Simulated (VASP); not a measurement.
# TaSnO3 (Pm-3m) in VASP: a series of runs

One crystal, TaSnO3, is run at these levels: r2SCAN+U; tasks: single point.

Everything below comes from runs of VASP 6.6.1. Logs are shortened: lines on timing, memory, paths and dates and some standing lists are left out, and cuts for length are marked.

### 1 The structure

The structure is cubic, space group Pm-3m (No. 221). Conventional cell: a = 3.880 Å, b = 3.880 Å, c = 3.880 Å, α = 90.00°, β = 90.00°, γ = 90.00°. Ta (site symmetry m-3m) has 6 O at 1.94 Å as nearest neighbours. Around Sn (site symmetry m-3m) lie 12 O at 2.74 Å. O (site symmetry 4/mmm) has 2 Ta at 1.94 Å as nearest neighbours.

### 2 Single point, r2SCAN+U, collinear spin, typed start

Contents of POSCAR:

```
TaSnO3
1.0
    3.8800006200      0.0000000000      0.0000000000
    0.0000000000      3.8800006200      0.0000000000
    0.0000000000      0.0000000000      3.8800006200
Ta Sn O
1 1 3
Direct
    0.5000000000      0.5000000000      0.5000000000
    0.0000000000      0.0000000000      0.0000000000
    0.0000000000      0.5000000000      0.5000000000
    0.5000000000      0.0000000000      0.5000000000
    0.5000000000      0.5000000000      0.0000000000
```

Contents of INCAR.step1:

```
PREC = Accurate
ENCUT = 520
ISMEAR = 0
SIGMA = 0.05
LREAL = False
LASPH = True
NELM = 150
ISPIN = 2
MAGMOM = 1 0 0 0 0
LMAXMIX = 4
LDAU = True
LDAUTYPE = 2
LDAUL = 2 -1 -1
LDAUU = 1 0 0
LDAUJ = 0 0 0
NBANDS = 34
GGA = PE
ALGO = Normal
EDIFF = 1E-4
LWAVE = True
LCHARG = False
```

Contents of INCAR.step2:

```
PREC = Accurate
ENCUT = 520
EDIFF = 1E-6
ISMEAR = 0
SIGMA = 0.05
LREAL = False
LASPH = True
NELM = 150
ALGO = Normal
ISIF = 2
LWAVE = False
LCHARG = True
ISPIN = 2
MAGMOM = 1 0 0 0 0
LORBIT = 11
LMAXMIX = 4
LDAU = True
LDAUTYPE = 2
LDAUL = 2 -1 -1
LDAUU = 1 0 0
LDAUJ = 0 0 0
LDAUPRINT = 1
METAGGA = R2SCAN
LMIXTAU = True
LELF = True
LVHAR = True
NBANDS = 34
ISTART = 1
```

Contents of KPOINTS:

```
Automatic mesh
0
Gamma
  5 5 5
```

Potentials or basis: VASP PAW PBE potentials, release 64 (Ta_pv, Sn_d, O).

On the command line:

```console
$ cat potpaw_PBE.64/Ta_pv/POTCAR potpaw_PBE.64/Sn_d/POTCAR potpaw_PBE.64/O/POTCAR > POTCAR
$ cp INCAR.step1 INCAR
$ mpirun -np 1 vasp_std > vasp.out
$ cp INCAR.step2 INCAR
$ mpirun -np 1 vasp_std > vasp.out
```

OUTCAR:

```text
PREC = Accurate
   ENCUT = 520
   EDIFF = 1E-6
   ISMEAR = 0
   LREAL = False
   LASPH = True
   NELM = 150
   ISIF = 2
   ISPIN = 2
   LORBIT = 11
   METAGGA = R2SCAN
   ISTART = 1

 ion  position               nearest neighbor table
   1  0.500  0.500  0.500-   3 1.94   4 1.94   5 1.94   5 1.94   4 1.94   3 1.94   2 3.36   2 3.36
                             2 3.36   2 3.36   2 3.36   2 3.36   2 3.36   2 3.36
   2  0.000  0.000  0.000-   3 2.74   4 2.74   5 2.74   3 2.74   4 2.74   3 2.74   5 2.74   3 2.74
                             4 2.74   5 2.74   4 2.74   5 2.74   1 3.36   1 3.36   1 3.36   1 3.36
   3  0.000  0.500  0.500-   1 1.94   1 1.94   2 2.74   2 2.74   2 2.74   2 2.74
   4  0.500  0.000  0.500-   1 1.94   1 1.94   2 2.74   2 2.74   2 2.74   2 2.74
   5  0.500  0.500  0.000-   1 1.94   1 1.94   2 2.74   2 2.74   2 2.74   2 2.74

  LATTYP: Found a simple cubic cell.
 ALAT       =     3.8800006200

  Lattice vectors:

 A1 = (   3.8800006200,   0.0000000000,   0.0000000000)
 A2 = (   0.0000000000,   3.8800006200,   0.0000000000)
 A3 = (   0.0000000000,   0.0000000000,   3.8800006200)

Analysis of symmetry for initial positions (statically):
=====================================================================
 Subroutine PRICEL returns:
 Original cell was already a primitive cell.

 Routine SETGRP: Setting up the symmetry group for a
 simple cubic supercell.

 Subroutine GETGRP returns: Found 48 space group operations
 (whereof 48 operations were pure point group operations)
 out of a pool of 48 trial point group operations.

The static configuration has the point symmetry O_h .

Analysis of symmetry for dynamics (positions and initial velocities):
=====================================================================
 Subroutine PRICEL returns:
 Original cell was already a primitive cell.

 Routine SETGRP: Setting up the symmetry group for a
 simple cubic supercell.

 Subroutine GETGRP returns: Found 48 space group operations
 (whereof 48 operations were pure point group operations)
 out of a pool of 48 trial point group operations.

The dynamic configuration has the point symmetry O_h .

Analysis of structural, dynamic, and magnetic symmetry:
=====================================================================
 Subroutine PRICEL returns:
 Original cell was already a primitive cell.

 Routine SETGRP: Setting up the symmetry group for a
 simple cubic supercell.

 Subroutine GETGRP returns: Found 48 space group operations
[... 168 lines left out ...]
  o =  0.2966  v =  0.0000 -0.0000 -0.9941  0.0000 -0.1085  0.0000  0.0000  0.0000  0.0000  0.0000      0.0000  0.0000  0.0000  0.0000  0.0000  0.0000  0.0000  0.0000  0.0000  0.0000

 number of electron      43.0000005 magnetization       0.2840616

 Free energy of the ion-electron system (eV)
  ---------------------------------------------------
  ext. energy  EPLUGINS =         0.00000000
  ---------------------------------------------------
  free energy    TOTEN  =       -99.83565292 eV

  energy without entropy =      -99.83209224  energy(sigma->0) =      -99.83387258

 E-fermi :   9.8038     XC(G=0): -12.8110

 val. band max:        9.7756981611   @ k =   0.2000   0.2000   0.2000
 cond. band min:       9.8302847484   @ k =   0.4000   0.2000   0.0000
 fundamental gap:      0.0545865873
 Fermi energy:         9.8037828927

 spin component 1

 k-point     1 :       0.0000    0.0000    0.0000
  band No.  band energies     occupation
      1     -28.6737      1.00000
      2     -28.6737      1.00000
      3     -28.6737      1.00000
      4     -14.4741      1.00000
      5     -14.4741      1.00000
      6     -14.3652      1.00000
[... 349 lines left out ...]
     32      20.2174      0.00000
     33      20.2174      0.00000
 Fermi energy:         9.8037828927

 spin component 2

 k-point     1 :       0.0000    0.0000    0.0000
  band No.  band energies     occupation
      1     -28.4934      1.00000
      2     -28.4934      1.00000
      3     -28.4934      1.00000
      4     -14.4725      1.00000
      5     -14.4725      1.00000
      6     -14.3620      1.00000
[... 349 lines left out ...]
     32      20.2954      0.00000
     33      20.2954      0.00000
 [bands above 33 left out]

------------------------ aborting loop because EDIFF is reached ----------------------------------------

  FORCE on cell =-STRESS in cart. coord.  units (eV):
  Direction    XX          YY          ZZ          XY          YZ          ZX
  --------------------------------------------------------------------------------------
  -------------------------------------------------------------------------------------
  Total       12.9804369     12.9804369     12.9804369      0.0000000     -0.0000000      0.0000000
  in kB      356.0446845    356.0446845    356.0446845      0.0000000     -0.0000000      0.0000000
  external PRESSURE =     356.0446845 kB  Pullay stress =       0.0000000 kB

 VOLUME and BASIS-vectors are now :
 -----------------------------------------------------------------------------
  energy-cutoff  :      520.00
  volume of cell :       58.41
      direct lattice vectors                 reciprocal lattice vectors
     3.880000620  0.000000000  0.000000000     0.257731918  0.000000000  0.000000000
     0.000000000  3.880000620  0.000000000     0.000000000  0.257731918  0.000000000
     0.000000000  0.000000000  3.880000620     0.000000000  0.000000000  0.257731918

 POSITION                                       TOTAL-FORCE (eV/Angst)
 -----------------------------------------------------------------------------------
      1.94000      1.94000      1.94000         0.000000      0.000000      0.000000
      0.00000      0.00000      0.00000         0.000000      0.000000      0.000000
      0.00000      1.94000      1.94000         0.000000      0.000000      0.000000
      1.94000      0.00000      1.94000         0.000000      0.000000      0.000000
      1.94000      1.94000      0.00000         0.000000      0.000000      0.000000
 -----------------------------------------------------------------------------------
    total drift:                                0.000000      0.000000     -0.000000

  FREE ENERGIE OF THE ION-ELECTRON SYSTEM (eV)
  ---------------------------------------------------
  free  energy   TOTEN  =       -99.8356529193 eV

  energy  without entropy=      -99.8320922364  energy(sigma->0) =      -99.83387258

 total charge

# of ion       s       p       d       tot
------------------------------------------
    1        0.379   6.416   2.320   9.115
    2        1.476   0.555  10.002  12.033
    3        1.589   3.563   0.000   5.153
    4        1.589   3.563   0.000   5.153
    5        1.589   3.563   0.000   5.153
--------------------------------------------------
tot          6.623  17.661  12.322  36.606

 magnetization (x)

# of ion       s       p       d       tot
------------------------------------------
    1        0.001   0.002   0.207   0.210
    2        0.001   0.005   0.002   0.007
    3       -0.000   0.000   0.000   0.000
    4       -0.000   0.000   0.000   0.000
    5       -0.000   0.000   0.000   0.000
--------------------------------------------------
tot          0.002   0.008   0.209   0.219
```

OUTCAR.step1:

```text
PREC = Accurate
   ENCUT = 520
   ISMEAR = 0
   LREAL = False
   LASPH = True
[... 963 lines left out ...]
      0.00000      0.00000      0.00000         0.000000      0.000000      0.000000
      0.00000      1.94000      1.94000         0.000000      0.000000      0.000000
      1.94000      0.00000      1.94000         0.000000      0.000000      0.000000
      1.94000      1.94000      0.00000         0.000000      0.000000      0.000000
 -----------------------------------------------------------------------------------
    total drift:                                0.000000      0.000000     -0.000000

  FREE ENERGIE OF THE ION-ELECTRON SYSTEM (eV)
  ---------------------------------------------------
  free  energy   TOTEN  =       -38.3499953968 eV

  energy  without entropy=      -38.3470249159  energy(sigma->0) =      -38.34851016
```

It took 61 s on 1 thread of Intel Xeon 6975P-C (Granite Rapids), shared host; peak memory 0.21 GiB.

Results:

* Free energy: -99.8357 eV
* Pressure: 35.6 GPa
* Band gap on the k mesh: none (metal or under the smearing width)
* Net moment: 0.28 μB per cell
* Site moments: Ta +0.21; Sn +0.01; O +0.00 μB
* Valence electrons inside the program's atomic spheres: Ta 9.12; Sn 12.03; O 5.15

Eigenvalues of the final occupation matrices:
```tsv
site	spin	trace	eigenvalues
site 1 d	1	1.29	0.23 0.23 0.23 0.30 0.30
site 1 d	2	1.09	0.17 0.17 0.17 0.29 0.29
```

Caveat: the pressure on the cell as given is tens of GPa; the PAW data sets were made with another functional, which shifts forces and pressure a little. Spin-orbit coupling is left out, which matters for the levels of Ta.

### 3 Single point, r2SCAN+U, collinear spin, twin_end start

POSCAR is that of step 2.

Contents of INCAR.step1:

```
SYSTEM = TaSnO3
PREC     = Accurate       ! precision mode
ENCUT    = 520            ! plane-wave cutoff, eV
ISMEAR   = 0              ! smearing method
SIGMA    = 0.05           ! smearing width, eV
LREAL    = .FALSE.        ! projectors in reciprocal space
LASPH    = .TRUE.         ! aspherical terms in the spheres
NELM     = 150            ! most SCF steps
ISPIN    = 2              ! spin polarisation
MAGMOM   = 0.12 0.01 0.01 0.01 0 ! initial moments
LMAXMIX  = 4              ! l up to which the mixer works
LDAU     = .TRUE.         ! DFT+U
LDAUTYPE = 2            
LDAUL    = 2 -1 -1        ! shell
LDAUU    = 1 0 0          ! U, eV
LDAUJ    = 0 0 0        
NBANDS   = 34             ! bands
GGA      = PE             ! functional
ALGO     = Normal         ! electronic algorithm
EDIFF    = 1E-4           ! SCF threshold, eV
LWAVE    = .TRUE.         ! write WAVECAR
LCHARG   = .FALSE.        ! write CHGCAR
```

Contents of INCAR.step2:

```
SYSTEM = TaSnO3
PREC     = Accurate       ! precision mode
ENCUT    = 520            ! plane-wave cutoff, eV
EDIFF    = 1E-6           ! SCF threshold, eV
ISMEAR   = 0              ! smearing method
SIGMA    = 0.05           ! smearing width, eV
LREAL    = .FALSE.        ! projectors in reciprocal space
LASPH    = .TRUE.         ! aspherical terms in the spheres
NELM     = 150            ! most SCF steps
ALGO     = Normal         ! electronic algorithm
ISIF     = 2              ! what is computed and relaxed
LWAVE    = .FALSE.        ! write WAVECAR
LCHARG   = .FALSE.        ! write CHGCAR
ISPIN    = 2              ! spin polarisation
MAGMOM   = 0.12 0.01 0.01 0.01 0 ! initial moments
LORBIT   = 11             ! projections on sites
LMAXMIX  = 4              ! l up to which the mixer works
LDAU     = .TRUE.         ! DFT+U
LDAUTYPE = 2            
LDAUL    = 2 -1 -1        ! shell
LDAUU    = 1 0 0          ! U, eV
LDAUJ    = 0 0 0        
LDAUPRINT= 1            
METAGGA  = R2SCAN         ! meta-GGA
LMIXTAU  = .TRUE.       
NBANDS   = 34             ! bands
ISTART   = 1
```

Contents of KPOINTS:

```
Automatic mesh
0
G
  5 5 5
  0 0 0
```

Potentials or basis: VASP PAW PBE potentials, release 64 (Ta_pv, Sn_d, O).

On the command line:

```console
$ cat potpaw_PBE.64/Ta_pv/POTCAR potpaw_PBE.64/Sn_d/POTCAR potpaw_PBE.64/O/POTCAR > POTCAR
$ cp INCAR.step1 INCAR
$ mpirun -np 1 vasp_std > vasp.out
$ cp INCAR.step2 INCAR
$ mpirun -np 1 vasp_std > vasp.out
```

Run time: 1.7 min. Hardware: 1 thread of Intel Xeon 6975P-C (Granite Rapids), shared host; peak memory 0.23 GiB.

It converged, with:

| Item | Value |
| --- | --- |
| Free energy | -99.8357 eV |
| Pressure | 35.6 GPa |
| Band gap on the k mesh | none (metal or under the smearing width) |
| Net moment | 0.28 μB per cell |
| Site moments | Ta +0.21; Sn +0.01; O +0.00 μB |
| Valence electrons inside the program's atomic spheres | Ta 9.12; Sn 12.03; O 5.15 |

Levels at points of the mesh, in eV from the Fermi level:
Spin up:
```csv
k point,band 20,band 21,band 22,band 23,band 24,band 25
"(0.00, 0.00, 0.00)",-5.33,-5.33,-1.13,-1.13,-1.13,3.94
```
Spin down:
```
           k point  band 17  band 18  band 19  band 20  band 21  band 22  band 23  band 24  band 25  band 26
(0.00, 0.00, 0.00)    -6.02    -6.02    -5.33    -5.33    -5.33    -0.76    -0.75    -0.75     3.96     3.96
```

Eigenvalues of the final occupation matrices:
```tsv
site	spin	trace	eigenvalues
site 1 d	1	1.29	0.23 0.23 0.23 0.30 0.30
site 1 d	2	1.09	0.17 0.17 0.17 0.29 0.29
```

Caveat: the pressure on the cell as given is tens of GPa; the PAW data sets were made with another functional, which shifts forces and pressure a little.
